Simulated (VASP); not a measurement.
# LuSi2Os2 (I4/mmm) in VASP: a series of runs

LuSi2Os2 is run at these levels: r2SCAN, r2SCAN+D3(BJ); tasks: single point.

Everything below comes from runs of VASP 6.6.1. Logs are shortened: lines on timing, memory, paths and dates and some standing lists are left out, and cuts for length are marked.

## (1) The cell of the first run

Symmetry: I4/mmm, No. 139, tetragonal system. Conventional cell: a = 4.105 Å, b = 4.105 Å, c = 9.538 Å, α = 90.00°, β = 90.00°, γ = 90.00°. Os (site symmetry -4m2) has 4 Si at 2.37 Å and 4 Os at 2.90 Å and 4 Lu at 3.15 Å within 3.2 Å. Lu (site symmetry 4/mmm) has 10 Si at 3.14 to 3.58 Å and 8 Os at 3.15 Å and 4 Lu at 4.10 Å within 4.2 Å. Si (site symmetry 4mm) has 4 Os at 2.37 Å and 1 Si at 2.38 Å and 4 Lu at 3.14 Å within 3.2 Å.

## (2) Single point, r2SCAN

File POSCAR:

```
LuSi2Os2
1.0
    0.0000000000      4.1045190000      0.0000000000
    4.1045190000      0.0000000000      0.0000000000
    2.0522590000      2.0522590000     -4.7690610000
Os Lu Si
2 1 2
Direct
    0.7500000000      0.2500000000      0.5000000000
    0.2500000000      0.7500000000      0.5000000000
    0.0000000000      0.0000000000      0.0000000000
    0.3750000000      0.3750000000      0.2500000000
    0.6250000000      0.6250000000      0.7500000000
```

File INCAR.step1:

```
SYSTEM = LuSi2Os2
PREC = Accurate
ENCUT = 520
ISMEAR = -1
SIGMA = 0.1
LREAL = .FALSE.
LASPH = .TRUE.
NELM = 80
NBANDS = 32
GGA = PE
ALGO = Normal
EDIFF = 1E-4
LWAVE = .TRUE.
LCHARG = .FALSE.
```

File INCAR.step2:

```
SYSTEM = LuSi2Os2
PREC = Accurate
ENCUT = 520
EDIFF = 1E-6
ISMEAR = -1
SIGMA = 0.1
LREAL = .FALSE.
LASPH = .TRUE.
NELM = 80
ALGO = Normal
ISIF = 2
LWAVE = .FALSE.
LCHARG = .FALSE.
METAGGA = R2SCAN
LMIXTAU = .TRUE.
NBANDS = 32
ISTART = 1
```

File KPOINTS:

```
Automatic mesh
0
G
  5 5 5
  0 0 0
```

Potentials or basis: VASP PAW PBE potentials, release 64 (Os, Lu, Si).

The run is started by

```console
cat potpaw_PBE.64/Os/POTCAR potpaw_PBE.64/Lu/POTCAR potpaw_PBE.64/Si/POTCAR > POTCAR
cp INCAR.step1 INCAR
mpirun -np 1 vasp_std > vasp.out
cp INCAR.step2 INCAR
mpirun -np 1 vasp_std > vasp.out
```

OUTCAR:

```text
SYSTEM = LuSi2Os2
   PREC = Accurate
   ENCUT = 520
   EDIFF = 1E-6
   ISMEAR = -1
   LREAL = .FALSE.
   LASPH = .TRUE.
   NELM = 80
   ISIF = 2
   METAGGA = R2SCAN
   ISTART = 1

 ion  position               nearest neighbor table
   1  0.750  0.250  0.500-   4 2.37   5 2.37   4 2.37   5 2.37   2 2.90   2 2.90   2 2.90   2 2.90
                             3 3.15   3 3.15   3 3.15   3 3.15
   2  0.250  0.750  0.500-   4 2.37   5 2.37   4 2.37   5 2.37   1 2.90   1 2.90   1 2.90   1 2.90
                             3 3.15   3 3.15   3 3.15   3 3.15
   3  0.000  0.000  0.000-   4 3.14   5 3.14   5 3.14   5 3.14   4 3.14   4 3.14   5 3.14   4 3.14
                             2 3.15   1 3.15   2 3.15   1 3.15   1 3.15   2 3.15   2 3.15   1 3.15
   4  0.375  0.375  0.250-   1 2.37   2 2.37   2 2.37   1 2.37   5 2.38   3 3.14   3 3.14   3 3.14
                             3 3.14
   5  0.625  0.625  0.750-   1 2.37   2 2.37   2 2.37   1 2.37   4 2.38   3 3.14   3 3.14   3 3.14
                             3 3.14

  LATTYP: Found a body centered tetragonal cell.
 ALAT       =     4.1045190000
 C/A-ratio  =     2.3238099275

  Lattice vectors:

 A1 = (  -2.0522590000,   2.0522600000,   4.7690610000)
 A2 = (   2.0522600000,  -2.0522590000,   4.7690610000)
 A3 = (   2.0522590000,   2.0522590000,  -4.7690610000)

Analysis of symmetry for initial positions (statically):
=====================================================================
 Subroutine PRICEL returns:
 Original cell was already a primitive cell.

 Routine SETGRP: Setting up the symmetry group for a
 body centered tetragonal supercell.

 Subroutine GETGRP returns: Found 16 space group operations
 (whereof 16 operations were pure point group operations)
 out of a pool of 16 trial point group operations.

The static configuration has the point symmetry D_4h.

Analysis of symmetry for dynamics (positions and initial velocities):
=====================================================================
 Subroutine PRICEL returns:
 Original cell was already a primitive cell.

 Routine SETGRP: Setting up the symmetry group for a
 body centered tetragonal supercell.

 Subroutine GETGRP returns: Found 16 space group operations
 (whereof 16 operations were pure point group operations)
 out of a pool of 16 trial point group operations.

The dynamic configuration has the point symmetry D_4h.

 Subroutine INISYM returns: Found 16 space group operations
 (whereof 16 operations are pure point group operations),
 and found     1 'primitive' translations

----------------------------------------------------------------------------------------

                                     Primitive cell

  volume of cell :      80.3447

  direct lattice vectors                    reciprocal lattice vectors
     0.000000000  4.104519000  0.000000000     0.000000000  0.243633907  0.104842416
     4.104519000  0.000000000  0.000000000     0.243633907  0.000000000  0.104842416
     2.052259000  2.052259000 -4.769061000     0.000000000  0.000000000 -0.209684883

  length of vectors
     4.104519000  4.104519000  5.582783968     0.265234637  0.265234637  0.209684883

  position of ions in fractional coordinates (direct lattice)
     0.750000000  0.250000000  0.500000000
     0.250000000  0.750000000  0.500000000
     0.000000000  0.000000000  0.000000000
     0.375000000  0.375000000  0.250000000
     0.625000000  0.625000000  0.750000000

  ion indices of the primitive-cell ions
   primitive index   ion index
                 1           1
                 2           2
                 3           3
                 4           4
                 5           5

----------------------------------------------------------------------------------------

 KPOINTS: Automatic mesh

Automatic generation of k-mesh.
 Grid dimensions read from file:
 generate k-points for:    5    5    5

 Generating k-lattice:

  Cartesian coordinates                     Fractional coordinates (reciprocal lattice)
     0.000000000  0.048726781  0.020968483     0.200000000  0.000000000  0.000000000
     0.048726781  0.000000000  0.020968483     0.000000000  0.200000000  0.000000000
     0.000000000  0.000000000 -0.041936977     0.000000000  0.000000000  0.200000000

  Length of vectors
     0.053046927  0.053046927  0.041936977

  Shift w.r.t. Gamma in fractional coordinates (k-lattice)
     0.000000000  0.000000000  0.000000000

 Subroutine IBZKPT returns following result:
 ===========================================

 Found     18 irreducible k-points:

 Following reciprocal coordinates:
            Coordinates               Weight
  0.000000  0.000000  0.000000      1.000000
  0.200000  0.000000  0.000000      8.000000
  0.400000  0.000000  0.000000      8.000000
  0.200000  0.200000  0.000000      8.000000
  0.400000  0.200000  0.000000     16.000000
 -0.400000  0.200000 -0.000000     16.000000
[... 10 lines left out ...]
  0.000000  0.000000  0.400000      2.000000
 -0.200000  0.000000  0.400000      4.000000
   k-points           NKPTS =     18   k-points in BZ     NKDIM =     18   number of bands    NBANDS=     32
   number of dos      NEDOS =    301   number of ions     NIONS =      5
   total plane-waves  NPLWV =  43008
   dimension x,y,z NGX =    32 NGY =   32 NGZ =   42
   dimension x,y,z NGXF=    64 NGYF=   64 NGZF=   84
   ions per type =               2   1   2
   NGX,Y,Z   is equivalent  to a cutoff of  12.96, 12.96, 12.51 a.u.
   NGXF,Y,Z  is equivalent  to a cutoff of  25.92, 25.92, 25.01 a.u.
 SYSTEM =  LuSi2Os2
   PREC   = accura    normal or accurate (medium, high low for compatibility)
   ISTART =      1    job   : 0-new  1-cont  2-samecut
   ICHARG =      0    charge: 1-file 2-atom 10-const
   ISPIN  =      1    spin polarized calculation?
   LNONCOLLINEAR =      F non collinear calculations
   LSORBIT =      F    spin-orbit coupling
   LASPH  =      T    aspherical Exc in radial PAW
   ENCUT  =  520.0 eV  38.22 Ry    6.18 a.u.   7.63  7.63 10.38*2*pi/ulx,y,z
   NELM   =     80;   NELMIN=  2; NELMDL=  0     # of ELM steps
   EDIFF  = 0.1E-05   stopping-criterion for ELM
   LREAL  =      F    real-space projection
   EDIFFG = 0.1E-04   stopping-criterion for IOM
   NSW    =      0    number of steps for IOM
   IBRION =     -1    ionic relax: 0-MD 1-quasi-New 2-CG
   NFREE  =      0    steps in history (QN), initial steepest desc. (CG)
   ISIF   =      2    stress and relaxation
   ISYM   =      2    0-nonsym 1-usesym 2-fastsym
   POTIM  = 0.5000    time-step for ionic-motion
   TEBEG  =    0.0;   TEEND  =   0.0 temperature during run
   PSTRESS=    0.0 pullay stress
   NELECT =      49.0000    total number of electrons
   NUPDOWN=      -1.0000    fix difference up-down
   EMIN   =  10.00;   EMAX   =-10.00  energy-range for DOS
   EFERMI =   0.00;   METHOD = LEGACY
   ISMEAR =    -1;   SIGMA  =   0.10  broadening in eV -4-tet -1-fermi 0-gaus
   EFERMI_NEDOS =   21; number of points for ismear=-14 and -15
   IALGO  =     38    algorithm
   IMIX   =      4    mixing-type and parameters
     AMIX     =   0.40;   BMIX     =  1.00
     AMIX_MAG =   1.60;   BMIX_MAG =  1.00
  volume/ion in A,a.u.               =      16.07       108.44
  Fermi-wavevector in a.u.,A,eV,Ry     =   1.388314  2.623533 26.224085  1.927416
  Thomas-Fermi vector in A             =   2.512452
   LORBIT       =      0    0 simple, 1 ext, 2 COOP (PROOUT), +10 PAW based schemes
   METAGGA = R2SCAN    functional components
   LHFCALC =     F    Hartree Fock is set to
   AEXX    =    0.0000 exact exchange contribution
   IVDW    =     0    specifies the selected vdW correction
   LEPSILON=     F    determine dielectric tensor
   LRPA    =     F    only Hartree local field effects (RPA)
 non-spin polarized calculation
  energy-cutoff  :      520.00
  volume of cell :       80.34
 maximum number of plane-waves:      2178
   NGX = 15   NGY = 15   NGZ = 21

 number of electron      48.9999997 magnetization

 Free energy of the ion-electron system (eV)
  ---------------------------------------------------
  ext. energy  EPLUGINS =         0.00000000
  ---------------------------------------------------
  free energy    TOTEN  =      -165.41428576 eV

  energy without entropy =     -165.33296138  energy(sigma->0) =     -165.37362357

 E-fermi :   7.1352     XC(G=0): -13.2140

 val. band max:        7.0912904794   @ k =   0.0000   0.0000   0.2000
 cond. band min:       7.1688464432   @ k =   0.4000   0.4000   0.2000
 fundamental gap:      0.0775559638
 Fermi energy:         7.1351946179

 k-point     1 :       0.0000    0.0000    0.0000
  band No.  band energies     occupation
      1     -50.6082      2.00000
      2     -20.6600      2.00000
      3     -20.6598      2.00000
      4     -20.5303      2.00000
      5      -4.9503      2.00000
      6      -1.1449      2.00000
[... 24 lines left out ...]
     31      11.8642      0.00000
     32      12.0022      0.00000

 k-point     2 :       0.2000    0.0000    0.0000
  band No.  band energies     occupation
      1     -50.6079      2.00000
      2     -20.6780      2.00000
      3     -20.6577      2.00000
      4     -20.5303      2.00000
      5      -4.4727      2.00000
      6      -1.1588      2.00000
[... 24 lines left out ...]
     31      12.8375      0.00000
     32      13.1722      0.00000

 k-point     3 :       0.4000    0.0000    0.0000
  band No.  band energies     occupation
      1     -50.6073      2.00000
      2     -20.7069      2.00000
      3     -20.6542      2.00000
      4     -20.5301      2.00000
      5      -3.3630      2.00000
      6      -1.4452      2.00000
[... 24 lines left out ...]
     31      13.0165      0.00000
     32      13.0750      0.00000

 k-point     4 :       0.2000    0.2000    0.0000
  band No.  band energies     occupation
      1     -50.6075      2.00000
      2     -20.6765      2.00000
      3     -20.6740      2.00000
      4     -20.5310      2.00000
      5      -3.9304      2.00000
      6      -1.3681      2.00000
[... 444 lines left out ...]
     31      11.2656      0.00000
     32      12.8614      0.00000

 k-point    17 :       0.0000    0.0000    0.4000
  band No.  band energies     occupation
      1     -50.6080      2.00000
      2     -20.6584      2.00000
      3     -20.6583      2.00000
      4     -20.5415      2.00000
      5      -3.8839      2.00000
      6      -2.7947      2.00000
[... 24 lines left out ...]
     31      12.1170      0.00000
     32      12.8218      0.00000

 k-point    18 :      -0.2000    0.0000    0.4000
  band No.  band energies     occupation
      1     -50.6077      2.00000
      2     -20.6766      2.00000
      3     -20.6565      2.00000
      4     -20.5392      2.00000
      5      -3.0794      2.00000
      6      -3.0484      2.00000
[... 24 lines left out ...]
     31      11.7447      0.00000
     32      12.3190      0.00000

------------------------ aborting loop because EDIFF is reached ----------------------------------------

  FORCE on cell =-STRESS in cart. coord.  units (eV):
  Direction    XX          YY          ZZ          XY          YZ          ZX
  --------------------------------------------------------------------------------------
  -------------------------------------------------------------------------------------
  Total        1.9232779      1.9232779      0.5376073      0.0000000      0.0000001      0.0000001
  in kB       38.3526339     38.3526339     10.7205802      0.0000000      0.0000011      0.0000011
  external PRESSURE =      29.1419493 kB  Pullay stress =       0.0000000 kB

 VOLUME and BASIS-vectors are now :
 -----------------------------------------------------------------------------
  energy-cutoff  :      520.00
  volume of cell :       80.34
      direct lattice vectors                 reciprocal lattice vectors
     0.000000000  4.104519000  0.000000000     0.000000000  0.243633907  0.104842416
     4.104519000  0.000000000  0.000000000     0.243633907  0.000000000  0.104842416
     2.052259000  2.052259000 -4.769061000     0.000000000  0.000000000 -0.209684883

 POSITION                                       TOTAL-FORCE (eV/Angst)
 -----------------------------------------------------------------------------------
      2.05226      4.10452     -2.38453        -0.000000      0.000000      0.000000
      4.10452      2.05226     -2.38453         0.000000      0.000000      0.000000
      0.00000      0.00000      0.00000         0.000000     -0.000000      0.000000
      2.05226      2.05226     -1.19227        -0.000000     -0.000000     -0.252315
      4.10452      4.10452     -3.57680         0.000000      0.000000      0.252315
 -----------------------------------------------------------------------------------
    total drift:                                0.000000     -0.000000     -0.000000

  FREE ENERGIE OF THE ION-ELECTRON SYSTEM (eV)
  ---------------------------------------------------
  free  energy   TOTEN  =      -165.4142857570 eV

  energy  without entropy=     -165.3329613764  energy(sigma->0) =     -165.37362357
```

Wall time 2.1 min (1 thread of AMD EPYC 9R45 (Zen 5), shared host); peak memory 0.22 GiB.

What came out:

| Quantity | Value |
| --- | --- |
| Free energy | -165.4143 eV |
| Pressure | 2.9 GPa |
| Largest force | 0.252 eV/Å |
| Band gap on the k mesh | zero (an odd number of electrons rules out a gap without spin polarisation) |

Forces in eV/Å, atoms in the order of the input:
```
Os   0.000  0.000  0.000
Os   0.000  0.000  0.000
Lu   0.000  0.000  0.000
Si   0.000  0.000 -0.252
Si   0.000  0.000  0.252
```

Caveat: the PAW data sets were made with another functional, which shifts forces and pressure a little; spin-orbit coupling is left out, which moves the levels of the heavy elements.

## (3) Single point, r2SCAN+D3(BJ)

POSCAR is that of step 2.

File INCAR.step1:

```
SYSTEM = LuSi2Os2
PREC = Accurate ; ENCUT = 520
ISMEAR = -1 ; SIGMA = 0.1
LREAL = .False. ; LASPH = .True.
NELM = 100 ; NBANDS = 32
GGA = PE ; ALGO = Normal
EDIFF = 1E-4 ; LWAVE = .True.
LCHARG = .False.
```

File INCAR.step2:

```
SYSTEM = LuSi2Os2
PREC = Accurate ; ENCUT = 520
EDIFF = 1E-6 ; ISMEAR = -1
SIGMA = 0.1 ; LREAL = .False.
LASPH = .True. ; NELM = 100
ALGO = Normal ; ISIF = 2
LWAVE = .False. ; LCHARG = .False.
METAGGA = R2SCAN ; LMIXTAU = .True.
IVDW = 12 ; VDW_S6 = 1.0
VDW_S8 = 0.78981345 ; VDW_A1 = 0.49484001
VDW_A2 = 5.73083694 ; NBANDS = 32
ISTART = 1
```

File KPOINTS:

```
regular mesh
0
Gamma
  5 5 5
  0 0 0
```

Potentials or basis: VASP PAW PBE potentials, release 64 (Os, Lu, Si).

The run is started by

```console
cat potpaw_PBE.64/Os/POTCAR potpaw_PBE.64/Lu/POTCAR potpaw_PBE.64/Si/POTCAR > POTCAR
cp INCAR.step1 INCAR
mpirun -np 1 vasp_std > vasp.out
cp INCAR.step2 INCAR
mpirun -np 1 vasp_std > vasp.out
```

Run time: 2.2 min. Hardware: 1 thread of AMD EPYC 9R45 (Zen 5), shared host; peak memory 0.22 GiB.

Results (log left out):

* Free energy: -166.6048 eV
* Pressure: 0.5 GPa
* Largest force: 0.250 eV/Å
* Band gap on the k mesh: zero (an odd number of electrons rules out a gap without spin polarisation)
* Dispersion energy per atom: -0.238 eV

Forces on the atoms (eV/Å):
```
Os   0.000  0.000  0.000
Os   0.000  0.000  0.000
Lu   0.000  0.000  0.000
Si   0.000  0.000 -0.250
Si   0.000  0.000  0.250
```

Stress tensor (GPa, compression positive):
```
 1.42  0.00  0.00
 0.00  1.42  0.00
 0.00  0.00 -1.36
```

Levels at points of the mesh, in eV from the Fermi level:
```tsv
k point	band 21	band 22	band 23	band 24	band 25	band 26	band 27	band 28
(0.00, 0.00, 0.00)	-1.08	-1.07	-0.27	-0.27	-0.13	0.56	2.80	3.55
```

Caveat: three body term missing; the PAW data sets were made with another functional, which shifts forces and pressure a little; spin-orbit coupling is left out, which moves the levels of the heavy elements.
